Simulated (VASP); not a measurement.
A run of VASP 6.6.1:

Contents of INCAR:

```
SYSTEM = BaNi2P2
ALGO = Normal
EDIFF = 1E-6
EDIFFG = -0.01
ENCUT = 580
GGA = PE
IBRION = 2
ISIF = 3
ISMEAR = -1
ISPIN = 2
LASPH = .True.
LCHARG = .False.
LMAXMIX = 4
LORBIT = 11
LREAL = .False.
LWAVE = .False.
MAGMOM = 0 1 1 0 0
NELM = 120
NSW = 40
PREC = Accurate
SIGMA = 0.05
```

Contents of KPOINTS:

```
k-points
0
Gamma
  7 7 7
  0 0 0
```

POSCAR

```
BaNi2P2
1.0
   -1.9547469421      1.9547469421      6.0411301560
    1.9547469421     -1.9547469421      6.0411301560
    1.9547469421      1.9547469421     -6.0411301560
Ba Ni P
1 2 2
Direct
    0.0000000000      0.0000000000      0.0000000000
    0.2500000000      0.7500000000      0.5000000000
    0.7500000000      0.2500000000      0.5000000000
    0.3392298700      0.3392298700      0.0000000000
    0.6607701300      0.6607701300      0.0000000000
```

Potentials or basis: VASP PAW PBE potentials, release 64 (Ba_sv, Ni, P).

The run is started by

```bash
$ cat potpaw_PBE.64/Ba_sv/POTCAR potpaw_PBE.64/Ni/POTCAR potpaw_PBE.64/P/POTCAR > POTCAR
$ mpirun -np 1 vasp_std > vasp.out
```

Hardware: 1 thread of Intel(R) Xeon(R) Platinum 8259CL CPU @ 2.50GHz (Skylake/Cascade Lake), with other jobs on the host.

Question: Estimate the wall time of this run.

Answer: It took 50 min on 1 thread of Intel(R) Xeon(R) Platinum 8259CL CPU @ 2.50GHz (Skylake/Cascade Lake), on a shared host, peak memory 0.65 GiB. Counts: scf iterations 81, k points 40, ion steps 10.
